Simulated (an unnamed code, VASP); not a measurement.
## HfO2 in two plane-wave programs

Aim: how closely do two programs agree when they are given the same cell, functional and k mesh? The cell is taken from a series of runs on this material, whose earlier steps may have relaxed, scaled, displaced or heated it; both programs get it as it stands.

Program: the unnamed code. Level of theory: plane waves, with VASP 6.6.1 beside it; PBEsol. Results are calculated unless marked as measured.

### Step 1. Starting point

The structure is tetragonal, space group I4/mmm (No. 139). The conventional cell has a = 3.579 Å, b = 3.579 Å, c = 4.944 Å, α = 90.00°, β = 90.00°, γ = 90.00°. Nearest to O lie 4 Hf at 2.17 Å. Hf has 8 O at 2.17 Å nearest. Farther neighbours and most contacts between anions are not listed.

### Step 2. VASP: zone-centre phonons, PBEsol

Second derivatives magnify differences that forces hide, and they need a tight electronic threshold.

Lines of VASP's logs that name or quote its potential files are left out.

Contents of INCAR:

```
SYSTEM = HfO2
PREC = Accurate
ENCUT = 600
EDIFF = 1E-08
NELM = 120
ISMEAR = 0
SIGMA = 0.01
LREAL = .FALSE.
ALGO = Normal
GGA = PS
NBANDS = 17
LASPH = .TRUE.
LORBIT = 11
LWAVE = .FALSE.
LCHARG = .FALSE.
ISIF = 2
IBRION = 8
LEPSILON = .TRUE.
GGA_COMPAT = .FALSE.
EFERMI = MIDGAP
KPAR = 2
```

Contents of POSCAR:

```
HfO2
1.0
    0.0000000000      2.5306310355      2.4718093634
    2.5306310355      0.0000000000      2.4718093634
    2.5306310355      2.5306310355      0.0000000000
O Hf
2 1
Direct
    0.2500000000      0.2500000000      0.2500000000
    0.7500000000      0.7500000000      0.7500000000
    0.0000000000      0.0000000000      0.0000000000
```

Contents of KPOINTS:

```
Automatic mesh
0
Gamma
8 8 8
0 0 0
```

The projector-augmented-wave data sets are O and Hf_pv (PBE family, release 64).

Run with:

```bash
mpirun -np 2 vasp_std
```

Numbers of over 12 decimals in the logs are rounded to 6 here.

What it wrote:

```text
[banner, memory and clock lines left out]
running    2 mpi-ranks, on    1 nodes
 distrk:  each k-point on    1 cores,    2 groups
 distr:  one band on    1 cores,    1 groups

 POSCAR found type information on POSCAR O Hf
 POSCAR found :  2 types and       3 ions
|                                                                             |
|               ----> ADVICE to this user running VASP <----                  |
|                                                                             |
|     You enforced a specific xc type in the INCAR file but a different       |
|     [... a line on the potential file left out ...]
|     I HOPE YOU KNOW WHAT YOU ARE DOING!                                     |
|                                                                             |

 LDA part: xc-table for (Slater+PW92), standard interpolation
 POSCAR, INCAR and KPOINTS ok, starting setup
 FFT: planning ... GRIDC
 FFT: planning ... GRID_SOFT
 FFT: planning ... GRID
 WAVECAR not read
 entering main loop
       N       E                     dE             d eps       ncg     rms          rms(c)
DAV:   1     0.101952694751E+03    0.10195E+03   -0.13780E+04  2014   0.143E+03
DAV:   2    -0.327035562217E+02   -0.13466E+03   -0.13056E+03  2626   0.316E+02
DAV:   3    -0.368156729678E+02   -0.41121E+01   -0.40999E+01  2306   0.503E+01
DAV:   4    -0.368404961251E+02   -0.24823E-01   -0.24817E-01  2598   0.421E+00
DAV:   5    -0.368406449332E+02   -0.14881E-03   -0.14880E-03  2446   0.308E-01    0.522E+01
DAV:   6    -0.317876397042E+02    0.50530E+01   -0.20330E+01  2084   0.325E+01    0.442E+01
DAV:   7    -0.316698464724E+02    0.11779E+00   -0.67556E-01  2232   0.705E+00    0.291E+01
DAV:   8    -0.316391569918E+02    0.30689E-01   -0.20995E-01  2065   0.443E+00    0.744E+00
DAV:   9    -0.316244338938E+02    0.14723E-01   -0.46877E-02  2088   0.188E+00    0.240E+00
DAV:  10    -0.316242631391E+02    0.17075E-03   -0.30955E-03  2365   0.437E-01    0.104E-01
DAV:  11    -0.316242562458E+02    0.68933E-05   -0.15656E-04  2327   0.107E-01    0.140E-01
DAV:  12    -0.316242602852E+02   -0.40394E-05   -0.23838E-05  2227   0.360E-02    0.372E-02
DAV:  13    -0.316242607502E+02   -0.46496E-06   -0.76577E-07  2464   0.759E-03    0.811E-03
DAV:  14    -0.316242608219E+02   -0.71769E-07   -0.45529E-08  2327   0.175E-03    0.699E-04
DAV:  15    -0.316242608171E+02    0.48503E-08   -0.54243E-09  1511   0.575E-04
   1 F= -.31624261E+02 E0= -.31624261E+02  d E =0.000000E+00
 Linear response reoptimize wavefunctions to high precision
DAV:   1    -0.316242608162E+02    0.90222E-09   -0.37606E-10  1356   0.160E-04
DAV:   2    -0.316242608162E+02   -0.15916E-10   -0.22465E-11  1056   0.404E-05
 Linear response G [H, r] |phi>, progress :
  Direction:   1
       N       E                     dE             d eps       ncg     rms
RMM:   1    -0.910842451735E+02   -0.91084E+02    0.72566E+02  2942   0.190E+02
RMM:   2    -0.899093104370E+02    0.11749E+01   -0.19375E+01  3213   0.296E+01
RMM:   3    -0.899414157819E+02   -0.32105E-01   -0.97458E-01  3988   0.403E+00
RMM:   4    -0.899440922085E+02   -0.26764E-02   -0.65487E-02  4087   0.875E-01
RMM:   5    -0.899446287113E+02   -0.53650E-03   -0.48916E-03  4154   0.202E-01
RMM:   6    -0.899446614350E+02   -0.32724E-04   -0.39633E-04  4111   0.490E-02
RMM:   7    -0.899446637859E+02   -0.23509E-05   -0.62897E-05  4109   0.127E-02
RMM:   8    -0.899446582560E+02    0.55300E-05    0.38734E-05  3742   0.338E-03
RMM:   9    -0.899446577454E+02    0.51054E-06   -0.69155E-05  3481   0.122E-03
RMM:  10    -0.899446607002E+02   -0.29548E-05    0.14602E-05  3278   0.589E-04
RMM:  11    -0.899446603368E+02    0.36346E-06   -0.32697E-05  2860   0.412E-04
RMM:  12    -0.899446601939E+02    0.14290E-06   -0.33443E-06  2531   0.358E-04
RMM:  13    -0.899446602121E+02   -0.18268E-07   -0.35171E-06  2377   0.339E-04
RMM:  14    -0.899446598405E+02    0.37159E-06   -0.60686E-06  2304   0.333E-04
RMM:  15    -0.899446595352E+02    0.30533E-06   -0.79558E-05  2254   0.326E-04
 Linear response G [H, r] |phi>, progress :
  Direction:   2
       N       E                     dE             d eps       ncg     rms
RMM:   1    -0.881420192294E+02   -0.88142E+02    0.70344E+02  2974   0.186E+02
RMM:   2    -0.883753523907E+02   -0.23333E+00   -0.17586E+01  3218   0.284E+01
RMM:   3    -0.884000655537E+02   -0.24713E-01   -0.78510E-01  3961   0.386E+00
RMM:   4    -0.884039430775E+02   -0.38775E-02   -0.52487E-02  4062   0.836E-01
RMM:   5    -0.884043357146E+02   -0.39264E-03   -0.48303E-03  4123   0.199E-01
RMM:   6    -0.884043722628E+02   -0.36548E-04   -0.38151E-04  4100   0.469E-02
RMM:   7    -0.884043754216E+02   -0.31588E-05   -0.17419E-05  4061   0.122E-02
RMM:   8    -0.884043724314E+02    0.29902E-05    0.13647E-04  3703   0.339E-03
[...]
RMM:   9    -0.405189043422E+00   -0.77057E-05   -0.15247E-08  5750   0.746E-04    0.212E-04
RMM:  10    -0.405189839197E+00   -0.79578E-06   -0.45708E-09  5369   0.199E-04    0.901E-05
RMM:  11    -0.405190284310E+00   -0.44511E-06   -0.18717E-08  4163   0.743E-05    0.270E-05
RMM:  12    -0.405190281027E+00    0.32828E-08   -0.95910E-10  2459   0.424E-05    0.129E-05
 change of polarisation eV/A/(eV/A) component  1 :     0.765     0.006    -0.003
[...]
Linear response progress:
  Degree of freedom:   1/  4
       N       E                     dE             d eps       ncg     rms          rms(c)
RMM:   1    -0.374460142421E+00   -0.37446E+00    0.23347E-01 11046   0.379E+00
RMM:   2    -0.362894457703E+00    0.11566E-01   -0.11077E-02  7907   0.697E-01    0.725E-01
RMM:   3    -0.364251409250E+00   -0.13570E-02   -0.87189E-04  7521   0.185E-01    0.438E-01
RMM:   4    -0.366470126026E+00   -0.22187E-02   -0.73306E-04  7566   0.179E-01    0.469E-02
RMM:   5    -0.366215929314E+00    0.25420E-03   -0.35083E-05  8615   0.351E-02    0.285E-02
RMM:   6    -0.366179478645E+00    0.36451E-04   -0.16155E-06  9241   0.628E-03    0.261E-02
RMM:   7    -0.366174680323E+00    0.47983E-05   -0.10398E-07  9097   0.166E-03    0.131E-02
RMM:   8    -0.366172048391E+00    0.26319E-05   -0.75381E-08  8860   0.239E-03    0.697E-03
RMM:   9    -0.366174573058E+00   -0.25247E-05   -0.49295E-09  9081   0.361E-04    0.235E-03
RMM:  10    -0.366174982180E+00   -0.40912E-06   -0.83552E-10  9729   0.102E-04    0.516E-04
RMM:  11    -0.366174777712E+00    0.20447E-06    0.29125E-09  9802   0.446E-05    0.579E-04
RMM:  12    -0.366174773432E+00    0.42803E-08   -0.17037E-08 10061   0.201E-05    0.698E-05
 first order change of Fermi-energy  -0.10623E-03
 force on displaced ion       1 direction 1 : -11.192  -0.000  -0.000
 Born effective charge ion    1 direction 1 :  -2.791   0.000   0.000
 Linear response progress:
  Degree of freedom:   2/  4
       N       E                     dE             d eps       ncg     rms          rms(c)
RMM:   1    -0.374300865239E+00   -0.37430E+00    0.23155E-01  6890   0.376E+00
RMM:   2    -0.363033144385E+00    0.11268E-01   -0.11008E-02  4991   0.683E-01    0.701E-01
RMM:   3    -0.364422349992E+00   -0.13892E-02   -0.84153E-04  4760   0.179E-01    0.425E-01
RMM:   4    -0.366642653935E+00   -0.22203E-02   -0.68894E-04  4771   0.173E-01    0.436E-02
RMM:   5    -0.366386849997E+00    0.25580E-03   -0.33562E-05  5313   0.344E-02    0.269E-02
RMM:   6    -0.366357195594E+00    0.29654E-04   -0.14791E-06  5793   0.616E-03    0.250E-02
RMM:   7    -0.366352643501E+00    0.45521E-05   -0.78663E-08  5672   0.147E-03    0.149E-02
RMM:   8    -0.366351144079E+00    0.14994E-05   -0.97921E-08  5504   0.276E-03    0.894E-03
RMM:   9    -0.366354000829E+00   -0.28568E-05   -0.32840E-09  5597   0.418E-04    0.333E-03
RMM:  10    -0.366354687862E+00   -0.68703E-06   -0.12899E-09  5872   0.116E-04    0.212E-04
RMM:  11    -0.366354559031E+00    0.12883E-06   -0.71426E-09  5953   0.594E-05    0.878E-04
RMM:  12    -0.366354485669E+00    0.73362E-07   -0.57753E-09  6275   0.223E-05    0.175E-04
RMM:  13    -0.366354476648E+00    0.90207E-08   -0.11898E-08  6040   0.112E-05    0.579E-06
 first order change of Fermi-energy   0.18580E-03
 force on displaced ion       1 direction 3 :  -0.000  -0.000 -12.701
 Born effective charge ion    1 direction 3 :   0.000   0.000  -2.712
 Linear response progress:
  Degree of freedom:   3/  4
       N       E                     dE             d eps       ncg     rms          rms(c)
RMM:   1    -0.232937893593E+00   -0.23294E+00    0.22188E+00  3970   0.969E+00
RMM:   2    -0.225563295256E+00    0.73746E-02   -0.28616E-02  4866   0.116E+00    0.840E-01
RMM:   3    -0.224691818946E+00    0.87148E-03   -0.99921E-04  5886   0.158E-01    0.446E-01
RMM:   4    -0.223992482860E+00    0.69934E-03   -0.11828E-04  6330   0.682E-02    0.196E-01
RMM:   5    -0.223614344549E+00    0.37814E-03   -0.20943E-05  6377   0.330E-02    0.199E-02
RMM:   6    -0.223628453525E+00   -0.14109E-04   -0.28886E-06  6566   0.989E-03    0.166E-02
RMM:   7    -0.223631489755E+00   -0.30362E-05   -0.49062E-07  7122   0.245E-03    0.119E-02
RMM:   8    -0.223627148652E+00    0.43411E-05   -0.48877E-06  6171   0.116E-03    0.799E-04
RMM:   9    -0.223626666853E+00    0.48180E-06   -0.37276E-06  7342   0.395E-04    0.338E-04
RMM:  10    -0.223627080263E+00   -0.41341E-06   -0.27470E-06  6679   0.152E-04    0.510E-05
RMM:  11    -0.223627119002E+00   -0.38740E-07   -0.13473E-06  7126   0.660E-05    0.742E-05
RMM:  12    -0.223627134592E+00   -0.15589E-07   -0.78255E-07  7188   0.340E-05    0.246E-05
RMM:  13    -0.223627146843E+00   -0.12252E-07   -0.39803E-07  6625   0.214E-05    0.264E-05
RMM:  14    -0.223627150081E+00   -0.32377E-08   -0.20880E-07  5495   0.156E-05    0.101E-05
RMM:  15    -0.223627152096E+00   -0.20152E-08   -0.11795E-07  4845   0.132E-05    0.242E-07
RMM:  16    -0.223627152376E+00   -0.27956E-09   -0.67013E-08  4509   0.119E-05    0.386E-07
 first order change of Fermi-energy   0.19846E-03
 force on displaced ion       3 direction 1 :  -5.949   0.000   0.000
 Born effective charge ion    3 direction 1 :   5.582   0.000   0.000
 Linear response progress:
  Degree of freedom:   4/  4
       N       E                     dE             d eps       ncg     rms          rms(c)
RMM:   1    -0.232884141846E+00   -0.23288E+00    0.21945E+00  2503   0.957E+00
RMM:   2    -0.225891411986E+00    0.69927E-02   -0.28673E-02  3029   0.115E+00    0.796E-01
RMM:   3    -0.225046006133E+00    0.84541E-03   -0.97263E-04  3589   0.155E-01    0.420E-01
RMM:   4    -0.224368877835E+00    0.67713E-03   -0.11437E-04  3849   0.656E-02    0.189E-01
RMM:   5    -0.223981107154E+00    0.38777E-03   -0.21157E-05  3881   0.338E-02    0.186E-02
RMM:   6    -0.223994051554E+00   -0.12944E-04   -0.27993E-06  4004   0.966E-03    0.152E-02
RMM:   7    -0.223996861331E+00   -0.28098E-05   -0.27507E-07  4310   0.232E-03    0.110E-02
RMM:   8    -0.223993020886E+00    0.38404E-05   -0.62324E-06  3762   0.113E-03    0.664E-04
RMM:   9    -0.223992488838E+00    0.53205E-06   -0.40273E-06  4422   0.388E-04    0.352E-04
RMM:  10    -0.223992922542E+00   -0.43370E-06   -0.22102E-06  4044   0.151E-04    0.635E-05
RMM:  11    -0.223992979852E+00   -0.57310E-07   -0.11405E-06  4325   0.631E-05    0.733E-05
RMM:  12    -0.223993005785E+00   -0.25934E-07   -0.70278E-07  4257   0.347E-05    0.250E-05
RMM:  13    -0.223993014702E+00   -0.89164E-08   -0.34651E-07  3881   0.228E-05    0.245E-05
RMM:  14    -0.223993018069E+00   -0.33667E-08   -0.18098E-07  3200   0.179E-05    0.803E-06
RMM:  15    -0.223993019327E+00   -0.12588E-08   -0.94637E-08  2755   0.158E-05    0.940E-07
 first order change of Fermi-energy  -0.26335E-03
 force on displaced ion       3 direction 3 :   0.000   0.000  -6.131
 Born effective charge ion    3 direction 3 :   0.000   0.000   5.424
 Born effective charges drift removed
 Linear response finished
```

(Part 1 of 2 ends here.)

[Lines on the potential files, build, host, timing and source positions are cut from VASP's logs without a mark.]

[Logs are printed without paths, hosts, clocks, repeated set-up lines and the standing remarks that a program may print on its own settings, such as how far it seeks lower states.]

[Hosts, paths, dates, database ids (printed as entryN), source tags and the programs' standing remarks are cut or masked in the printed files.]

[VASP runs that did not converge can be left out without a line of their own.]
